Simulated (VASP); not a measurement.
# Te with optB86b-vdW: from relaxation to properties

Aim: relax Te with optB86b-vdW, compute its properties on that cell and hold them against experiment. The steps: full relaxation (optB86b-vdW), second relaxation, density, ELF and potential (optB86b-vdW), band structure (optB86b-vdW), density of states (optB86b-vdW), zone-centre phonons (optB86b-vdW), optical spectrum (optB86b-vdW), bands along the symmetry lines (optB86b-vdW + SOC), bands along the symmetry lines (HSE06) and band structure (TB-mBJ). The start is a cell from a database of measured crystal structures.

Calculated with VASP 6.6.1; optB86b-vdW; plane waves and PAW (Te), in the first sound run; inputs show where later runs differ.

The experiments to compare with:

“Anomalous Raman Modes in Tellurides” (2021, arxiv:2102.11580) reports for Te, trigonal, by Raman scattering, 632.8 nm (pure bulk crystalline Te in air, 300 K): Raman mode (A1) about 120 cm⁻¹.

## (1) The starting structure

Before any relaxation, the start is as follows. The structure is trigonal, space group P3_121 (No. 152). The conventional cell has a = 4.457 Å, b = 4.457 Å, c = 5.929 Å, α = 90.00°, β = 90.00°, γ = 120.00°. Nearest to Te lie 2 Te at 2.84 Å.

## (2) Full relaxation (optB86b-vdW)

The start need not lie at this functional's minimum. ISIF = 3 frees volume, shape and positions, and EDIFFG sets the threshold on forces and stress at which the search stops. optB86b-vdW pairs nonlocal correlation with a less repulsive exchange of B86b form. LUSE_VDW switches on a nonlocal correlation term for dispersion.

File INCAR:

```
SYSTEM = Te
PREC = Accurate
ENCUT = 400
EDIFF = 1E-06
NELM = 100
ISMEAR = 0
SIGMA = 0.05
LREAL = .FALSE.
ALGO = Normal
GGA = MK
AGGAC = 0
LUSE_VDW = .TRUE.
PARAM1 = 0.1234
PARAM2 = 1
LASPH = .TRUE.
NBANDS = 15
LORBIT = 11
LWAVE = .FALSE.
LCHARG = .FALSE.
KPAR = 2
IBRION = 2
NSW = 60
ISIF = 3
EDIFFG = -0.01
```

File POSCAR:

```
Te
1.0
    4.4572000000      0.0000000000      0.0000000000
   -2.2286000000      3.8600484297      0.0000000000
    0.0000000000      0.0000000000      5.9290000000
Te
3
Direct
    0.2633000000      0.0000000000      0.3333333333
    0.0000000000      0.2633000000      0.6666666667
    0.7367000000      0.7367000000      0.0000000000
```

File KPOINTS:

```
Automatic mesh
0
Gamma
6 6 4
0 0 0
```

The projector-augmented-wave data sets are Te (PBE family, release 64).

Launch:

```
$ mpirun -np 2 vasp_std
```

The program printed:

```text
[banner, memory and clock lines left out]
running    2 mpi-ranks, on    1 nodes
 distrk:  each k-point on    1 cores,    2 groups
 distr:  one band on    1 cores,    1 groups

 POSCAR found type information on POSCAR Te
 POSCAR found :  1 types and       3 ions
|                                                                             |
|               ----> ADVICE to this user running VASP <----                  |
|                                                                             |
|     You have switched on vdW-DFT.                                           |
|     This routine was written and supplied by Jiri Klimes. We recommend      |
|     that you carefully read and cite the following publications:            |
|       J. Klimes, D.R. Bowler, A. Michelides                                 |
|          J. Phys.: Cond Matt. 22 022201 (2010)                              |
|       J. Klimes, D.R. Bowler, A. Michelides                                 |
|          Phys. Rev. B. 83, 195131 (2011)                                    |
|     and references therein.                                                 |
|                                                                             |

|                                                                             |
|               ----> ADVICE to this user running VASP <----                  |
|                                                                             |
|     You enforced a specific xc type in the INCAR file but a different       |
|     [... a line on the potential file left out ...]
|     I HOPE YOU KNOW WHAT YOU ARE DOING!                                     |
|                                                                             |

 LDA part: xc-table for (Slater+PW92), standard interpolation
 POSCAR, INCAR and KPOINTS ok, starting setup
 FFT: planning ... GRIDC
 FFT: planning ... GRID_SOFT
 FFT: planning ... GRID
 WAVECAR not read
 entering main loop
       N       E                     dE             d eps       ncg     rms          rms(c)
DAV:   1     0.717198316675E+02    0.71720E+02   -0.54564E+03   720   0.768E+02
DAV:   2     0.394526177102E+00   -0.71325E+02   -0.67289E+02   945   0.131E+02
DAV:   3    -0.389055377261E+01   -0.42851E+01   -0.42651E+01   846   0.364E+01
DAV:   4    -0.397056305213E+01   -0.80009E-01   -0.79998E-01  1094   0.588E+00
DAV:   5    -0.397152467068E+01   -0.96162E-03   -0.96161E-03   924   0.548E-01    0.125E+01
DAV:   6    -0.395145288346E+01    0.20072E-01   -0.22253E-02   846   0.930E-01    0.798E+00
DAV:   7    -0.394969450760E+01    0.17584E-02   -0.49296E-02   839   0.140E+00    0.316E-01
DAV:   8    -0.394879033193E+01    0.90418E-03   -0.89156E-03   825   0.550E-01    0.209E-01
DAV:   9    -0.394882450794E+01   -0.34176E-04   -0.26477E-04  1009   0.109E-01    0.121E-01
DAV:  10    -0.394887385373E+01   -0.49346E-04   -0.55715E-05   867   0.527E-02    0.241E-02
DAV:  11    -0.394886844472E+01    0.54090E-05   -0.21687E-05   860   0.294E-02    0.184E-02
DAV:  12    -0.394886866641E+01   -0.22169E-06   -0.19934E-06   719   0.871E-03
   1 F= -.39488687E+01 E0= -.39488201E+01  d E =-.394887E+01
 curvature:   0.00 expect dE= 0.000E+00 dE for cont linesearch  0.000E+00
 trial: gam= 0.00000 g(F)=  0.208E-01 g(S)=  0.304E-01 ort = 0.000E+00 (trialstep = 0.100E+01)
 search vector abs. value=  0.512E-01
 bond charge predicted
       N       E                     dE             d eps       ncg     rms          rms(c)
DAV:   1    -0.400124719577E+01   -0.52379E-01   -0.15877E+00   720   0.601E+00    0.157E+00
DAV:   2    -0.397618152713E+01    0.25066E-01   -0.71411E-02   853   0.147E+00    0.823E-01
DAV:   3    -0.396548629421E+01    0.10695E-01   -0.88748E-03   881   0.465E-01    0.310E-01
DAV:   4    -0.396073285104E+01    0.47534E-02   -0.94736E-03   762   0.417E-01    0.549E-01
DAV:   5    -0.396070195680E+01    0.30894E-04   -0.39173E-04  1007   0.114E-01    0.229E-01
DAV:   6    -0.396070747700E+01   -0.55202E-05   -0.13266E-05   952   0.215E-02    0.329E-02
DAV:   7    -0.396070806079E+01   -0.58379E-06   -0.39878E-07   654   0.402E-03
   2 F= -.39607081E+01 E0= -.39605900E+01  d E =-.118394E-01
[... from here on, the cycles between the ionic steps are left out ...]
   3 F= -.39651361E+01 E0= -.39650462E+01  d E =-.162674E-01
   4 F= -.39706268E+01 E0= -.39705215E+01  d E =-.549072E-02
   5 F= -.39811065E+01 E0= -.39809406E+01  d E =-.159704E-01
   6 F= -.39719842E+01 E0= -.39716517E+01  d E =-.684813E-02
   7 F= -.39827553E+01 E0= -.39825466E+01  d E =-.176193E-01
   8 F= -.39822811E+01 E0= -.39819652E+01  d E =0.474242E-03
   9 F= -.39833597E+01 E0= -.39831060E+01  d E =-.604413E-03
  10 F= -.39835297E+01 E0= -.39832239E+01  d E =-.170000E-03
 trial-energy change:   -0.000170  1 .order   -0.000173   -0.000210   -0.000135
 step:   4.4511(harm=  4.4511)  dis= 0.00244  next Energy=    -3.983654 (dE=-0.294E-03)
 bond charge predicted
       N       E                     dE             d eps       ncg     rms          rms(c)
DAV:   1    -0.398414858553E+01   -0.61808E-03   -0.45206E-02   769   0.104E+00    0.161E-01
DAV:   2    -0.398380648666E+01    0.34210E-03   -0.15627E-03   818   0.225E-01    0.825E-02
DAV:   3    -0.398361823982E+01    0.18825E-03   -0.29629E-04   944   0.842E-02    0.459E-02
DAV:   4    -0.398360609495E+01    0.12145E-04   -0.29727E-05   853   0.274E-02    0.562E-02
DAV:   5    -0.398360454803E+01    0.15469E-05   -0.63460E-06   881   0.161E-02    0.257E-02
DAV:   6    -0.398360440897E+01    0.13907E-06   -0.16103E-06   577   0.704E-03
  11 F= -.39836044E+01 E0= -.39832055E+01  d E =-.244687E-03
 curvature:  -3.10 expect dE=-0.163E-04 dE for cont linesearch -0.861E-05
 trial: gam= 0.00000 g(F)=  0.106E-05 g(S)=  0.419E-05 ort =-0.226E-04 (trialstep = 0.216E+01)
 search vector abs. value=  0.524E-05
 reached required accuracy - stopping structural energy minimisation
```

The job ended after 13 min (2 MPI ranks of Intel Xeon Platinum 8488C (Sapphire Rapids), shared host; peak memory 0.8 GiB; 25 min of CPU time).

Lines that name or quote the potential files are left out of all logs, and their timing lines are given in words.

OUTCAR, selected parts (step 2):

```text
ion  position               nearest neighbor table
   1  0.263  0.000  0.333-   3 2.84   2 2.84   3 3.49   3 3.49   2 3.49   2 3.49
   2  0.000  0.263  0.667-   3 2.84   1 2.84   3 3.49   3 3.49   1 3.49   1 3.49
   3  0.737  0.737  0.000-   2 2.84   1 2.84   1 3.49   2 3.49   2 3.49   1 3.49

  LATTYP: Found a hexagonal cell.
 ALAT       =     4.4572000000
 C/A-ratio  =     1.3302073050

 Subroutine GETGRP returns: Found  6 space group operations
 (whereof  2 operations were pure point group operations)

The static configuration has the point symmetry C_2 .
 The point group associated with its full space group is D_3 .

 Found     24 irreducible k-points:

   k-points           NKPTS =     24   k-points in BZ     NKDIM =     24   number of bands    NBANDS=     15

   dimension x,y,z NGX =    30 NGY =   30 NGZ =   40
   dimension x,y,z NGXF=    60 NGYF=   60 NGZF=   80

   ENCUT  =  400.0 eV  29.40 Ry    5.42 a.u.   7.27  7.27  9.67*2*pi/ulx,y,z

   NELECT =      18.0000    total number of electrons

 k-points in reciprocal lattice and weights: Automatic mesh
   0.00000000  0.00000000  0.00000000       0.007
   0.16666667  0.00000000  0.00000000       0.042
   0.33333333  0.00000000  0.00000000       0.042
   0.50000000  0.00000000  0.00000000       0.021
   0.16666667  0.16666667  0.00000000       0.042
   0.33333333  0.16666667  0.00000000       0.083
   0.33333333  0.33333333  0.00000000       0.014
   0.00000000  0.00000000  0.25000000       0.014
   0.16666667  0.00000000  0.25000000       0.042
[...]
0.33333333  0.16666667  0.50000000       0.083
   0.33333333  0.33333333  0.50000000       0.014

 average (electrostatic) potential at core
       1 -88.8883       2 -88.8883       3 -88.8883

 E-fermi :   6.0833

 k-point     1 :       0.0000    0.0000    0.0000
  band No.  band energies     occupation
    ...
      5       3.4620      2.00000
      6       3.4620      2.00000
      7       4.3865      2.00000
      8       4.3865      2.00000
      9       5.0796      2.00000
     10       7.0163      0.00000
     11       7.0163      0.00000
     12       7.6920      0.00000
     13      11.0368      0.00000
     14      11.0368      0.00000
    ...

 k-point     2 :       0.1667    0.0000    0.0000
  band No.  band energies     occupation
    ...
      5       2.6363      2.00000
      6       3.0142      2.00000
      7       4.9335      2.00000
      8       5.1481      2.00000
      9       5.3930      2.00000
     10       6.7500      0.00000
     11       6.8547      0.00000
     12       7.4222      0.00000
     13      10.3312      0.00000
     14      11.0991      0.00000
    ...

 k-point     3 :       0.3333    0.0000    0.0000
  band No.  band energies     occupation
    ...
      5       1.8233      2.00000
      6       2.4584      2.00000
      7       3.6161      2.00000
      8       5.2589      2.00000
      9       5.3099      2.00000
     10       6.7168      0.00000
     11       6.9093      0.00000
     12       8.7188      0.00000
     13       9.2375      0.00000
     14      12.1816      0.00000
    ...

Total vdW correction in eV:      3.5494834

  Total        0.0111416      0.0111416      0.0034902      0.0000000      0.0000000      0.0000000
  in kB        0.1779190      0.1779190      0.0557355      0.0000000      0.0000000      0.0000000
  external PRESSURE =       0.1371912 kB  Pullay stress =       0.0000000 kB

  energy-cutoff  :      400.00
  volume of cell :      100.33
      direct lattice vectors                 reciprocal lattice vectors
     4.392222134  0.000000000  0.000000000     0.227675188  0.131448331  0.000000000
    -2.196111067  3.803775947 -0.000000000    -0.000000000  0.262896662  0.000000000
    -0.000000000 -0.000000000  6.005304777    -0.000000000  0.000000000  0.166519442

 POSITION                                       TOTAL-FORCE (eV/Angst)
 -----------------------------------------------------------------------------------
      1.22481      0.00000      2.00177        -0.002701     -0.000000     -0.000000
     -0.61241      1.06072      4.00354         0.001350     -0.002339      0.000000
      1.58371      2.74306     -0.00000         0.001350      0.002339     -0.000000
 -----------------------------------------------------------------------------------
    total drift:                               -0.000000     -0.000001     -0.000000

  FREE ENERGIE OF THE ION-ELECTRON SYSTEM (eV)
  ---------------------------------------------------
  free  energy   TOTEN  =        -3.9836044090 eV

  energy  without entropy=       -3.9828065923  energy(sigma->0) =       -3.98320550

Total vdW correction in eV:      3.5495097

 reached required accuracy - stopping structural energy minimisation

 total charge
# of ion       s       p       d       tot
------------------------------------------
    1        1.437   1.804   0.042   3.283
    2        1.437   1.804   0.042   3.283
    3        1.437   1.804   0.042   3.283
--------------------------------------------------
tot          4.312   5.411   0.125   9.848

[... 3 further parts left out ...]
```

The gap is read on the k-mesh alone, so it is an upper bound where the band edges lie off the mesh. The gap is under twice the smearing width, so the edge states are partly filled and the run can't tell a small gap from a semimetal. The PAW data sets were made with PBE, which is usual practice but a small mismatch for other functionals. The run keeps the 6 symmetry operations of its start, so it cannot find a distortion of lower symmetry.

Relaxation path:

```csv
step,energy less that of the first step (eV),largest force (eV/Å),pressure (GPa),volume (Å³)
1,0.0000,0.3788,1.18,102.01
2,-0.0118,0.0505,-1.13,105.73
3,-0.0163,0.1552,-0.38,104.42
4,-0.0218,0.1315,-0.30,103.71
5,-0.0322,0.0653,-0.01,101.61
6,-0.0231,0.0563,0.97,97.49
7,-0.0339,0.0331,0.23,100.46
8,-0.0334,0.0501,-0.42,101.23
9,-0.0345,0.0036,-0.05,100.78
10,-0.0347,0.0032,-0.04,100.62
11,-0.0347,0.0027,0.01,100.33
```

```
conventional cell, symmetrised  before  after  change
                         a (Å)   4.457  4.392  -1.5 %
                         b (Å)   4.457  4.392  -1.5 %
                         c (Å)   5.929  6.005  +1.3 %
              volume (Å³/atom)   34.00  33.44  -1.6 %
```

The atoms that moved most (Å, as changes of fractional coordinates times the final cell):

```
atom      dx      dy     dz  length
 Te2  -0.034   0.059  0.000   0.068
 Te3  -0.034  -0.059  0.000   0.068
 Te1   0.068   0.000  0.000   0.068
```

The relaxed structure:

```
Te
1.0
     4.39222    0.00000    0.00000
    -2.19611    3.80378    0.00000
     0.00000    0.00000    6.00530
Te
3
Direct
  0.27886 0.00000 0.33333
  0.00000 0.27886 0.66667
  0.72114 0.72114 0.00000
```

This step gave:

```
electrons                       : 18
bands                           : 15
irreducible k-points            : 24
symmetry operations             : 6
free energy (TOTEN)             : -3.984 eV
energy at zero smearing         : -3.983 eV
Fermi energy                    : 6.083 eV
pressure                        : 0.01372 GPa
metallic                        : no
valence top at k                : 0.3333, 0.3333, 0.5
conduction bottom at k          : 0.3333, 0.3333, 0.5
least direct gap at k           : 0.3333, 0.3333, 0.5
SCF cycles over all ionic steps : 82
gap on the k-mesh               : 0.05530 eV
least direct gap on the k-mesh  : 0.05530 eV
```

It ends with a largest force of 0.003 eV/Å and a pressure of 0.01 GPa. The volume lies -1.6 % from that of the database's start, which holds the thermal and zero-point expansion of its experiment.

## (3) Second relaxation

The basis stayed that of the start cell while the cell moved. A rerun from the cell reached resets it; the error of the finite cutoff stays.

INCAR is that of step 2.

File POSCAR:

```
Te
1.0
    4.3922221336      0.0000000000      0.0000000000
   -2.1961110668      3.8037759467      0.0000000000
    0.0000000000      0.0000000000      6.0053047767
Te
3
Direct
    0.2788592501      0.0000000000      0.3333333333
    0.0000000000      0.2788592501      0.6666666667
    0.7211407499      0.7211407499      0.0000000000
```

KPOINTS is that of step 2.

Launch:

```
$ mpirun -np 2 vasp_std
```

The program printed:

```text
[banner, memory and clock lines left out]
running    2 mpi-ranks, on    1 nodes
 distrk:  each k-point on    1 cores,    2 groups
 distr:  one band on    1 cores,    1 groups

 POSCAR found type information on POSCAR Te
 POSCAR found :  1 types and       3 ions
 [... a notice as in an earlier step ...]

 [... a notice as in an earlier step ...]

 LDA part: xc-table for (Slater+PW92), standard interpolation
 POSCAR, INCAR and KPOINTS ok, starting setup
 FFT: planning ... GRIDC
 FFT: planning ... GRID_SOFT
 FFT: planning ... GRID
 WAVECAR not read
 entering main loop
       N       E                     dE             d eps       ncg     rms          rms(c)
DAV:   1     0.694486689384E+02    0.69449E+02   -0.56016E+03   720   0.776E+02
DAV:   2     0.178449543729E+00   -0.69270E+02   -0.66231E+02   944   0.129E+02
DAV:   3    -0.391861047314E+01   -0.40971E+01   -0.40799E+01   860   0.358E+01
DAV:   4    -0.399340352800E+01   -0.74793E-01   -0.74788E-01  1104   0.566E+00
DAV:   5    -0.399419288804E+01   -0.78936E-03   -0.78936E-03   937   0.483E-01    0.124E+01
DAV:   6    -0.398298356774E+01    0.11209E-01   -0.16400E-02   874   0.809E-01    0.781E+00
DAV:   8    -0.398341516130E+01    0.58491E-03   -0.62168E-03   790   0.456E-01    0.159E-01
DAV:   9    -0.398343986158E+01   -0.24700E-04   -0.17297E-04   979   0.919E-02    0.978E-02
DAV:  10    -0.398347371736E+01   -0.33856E-04   -0.48422E-05   868   0.486E-02    0.297E-02
DAV:  11    -0.398347053471E+01    0.31827E-05   -0.12472E-05   909   0.219E-02    0.816E-03
DAV:  12    -0.398347072576E+01   -0.19105E-06   -0.92227E-07   598   0.619E-03
   1 F= -.39834707E+01 E0= -.39830715E+01  d E =-.398347E+01
 curvature:   0.00 expect dE= 0.000E+00 dE for cont linesearch  0.000E+00
 trial: gam= 0.00000 g(F)=  0.996E-06 g(S)=  0.562E-05 ort = 0.000E+00 (trialstep = 0.100E+01)
 search vector abs. value=  0.661E-05
 reached required accuracy - stopping structural energy minimisation
```

It took 78 s on 2 MPI ranks; peak memory 0.78 GiB; 2.6 min of CPU time.

OUTCAR, selected parts (step 3):

```text
  LATTYP: Found a hexagonal cell.
 ALAT       =     4.3922221336
 C/A-ratio  =     1.3672588940

 Found     24 irreducible k-points:

   ENCUT  =  400.0 eV  29.40 Ry    5.42 a.u.   7.16  7.16  9.79*2*pi/ulx,y,z

   NELECT =      18.0000    total number of electrons

 E-fermi :   6.0831

 k-point     1 :       0.0000    0.0000    0.0000
  band No.  band energies     occupation
    ...
      5       3.4619      2.00000
      6       3.4619      2.00000
      7       4.3864      2.00000
      8       4.3864      2.00000
      9       5.0796      2.00000
     10       7.0161      0.00000
     11       7.0161      0.00000
     12       7.6919      0.00000
     13      11.0366      0.00000
     14      11.0366      0.00000
    ...

 k-point     2 :       0.1667    0.0000    0.0000
  band No.  band energies     occupation
    ...
      5       2.6362      2.00000
      6       3.0141      2.00000
      7       4.9334      2.00000
      8       5.1480      2.00000
      9       5.3929      2.00000
     10       6.7498      0.00000
     11       6.8546      0.00000
     12       7.4221      0.00000
     13      10.3310      0.00000
     14      11.0988      0.00000
    ...

Total vdW correction in eV:      3.5494792

  Total        0.0125237      0.0125237      0.0059598      0.0000000      0.0000000      0.0000000
  in kB        0.1999911      0.1999911      0.0951713      0.0000000      0.0000000      0.0000000
  external PRESSURE =       0.1650512 kB  Pullay stress =       0.0000000 kB

  energy-cutoff  :      400.00
  volume of cell :      100.33
      direct lattice vectors                 reciprocal lattice vectors
     4.392222134  0.000000000  0.000000000     0.227675188  0.131448331  0.000000000
    -2.196111067  3.803775947  0.000000000     0.000000000  0.262896662  0.000000000
     0.000000000  0.000000000  6.005304777     0.000000000  0.000000000  0.166519442

 POSITION                                       TOTAL-FORCE (eV/Angst)
 -----------------------------------------------------------------------------------
      1.22481      0.00000      2.00177        -0.002624      0.000000      0.000000
     -0.61241      1.06072      4.00354         0.001312     -0.002272     -0.000000
      1.58371      2.74306      0.00000         0.001312      0.002272     -0.000000
 -----------------------------------------------------------------------------------
    total drift:                               -0.000000     -0.000001     -0.000000

  FREE ENERGIE OF THE ION-ELECTRON SYSTEM (eV)
  ---------------------------------------------------
  free  energy   TOTEN  =        -3.9834707258 eV

  energy  without entropy=       -3.9826722180  energy(sigma->0) =       -3.98307147

Total vdW correction in eV:      3.5494561

[... 6 parts as in an earlier step ...]

[... 7 further parts left out ...]
```

Little changed from the start: no atom moved by 0.005 Å and no cell edge by 0.1 %.

Numbers from this step:

| Item | Value |
| --- | --- |
| free energy (TOTEN) | -3.983 eV |
| pressure | 0.01651 GPa |
| SCF cycles over all ionic steps | 12 |

It ends with a largest force of 0.003 eV/Å and a pressure of 0.02 GPa. The volume moved by under 0.01 %: the run met its threshold at the first step.

(Continued in part 2 of 6.)

[Lines on the potential files, build, host, timing and source positions are cut from VASP's logs without a mark.]

[Logs are printed without paths, hosts, clocks, repeated set-up lines and the standing remarks that a program may print on its own settings, such as how far it seeks lower states.]

[Hosts, paths, dates, database ids (printed as entryN), source tags and the programs' standing remarks are cut or masked in the printed files.]

[A measured line is paired with the nearest computed mode of its activity, which favours agreement.]

[In band tables of VASP the shares of atoms and orbitals are scaled to a sum of 1 inside the atoms' spheres.]
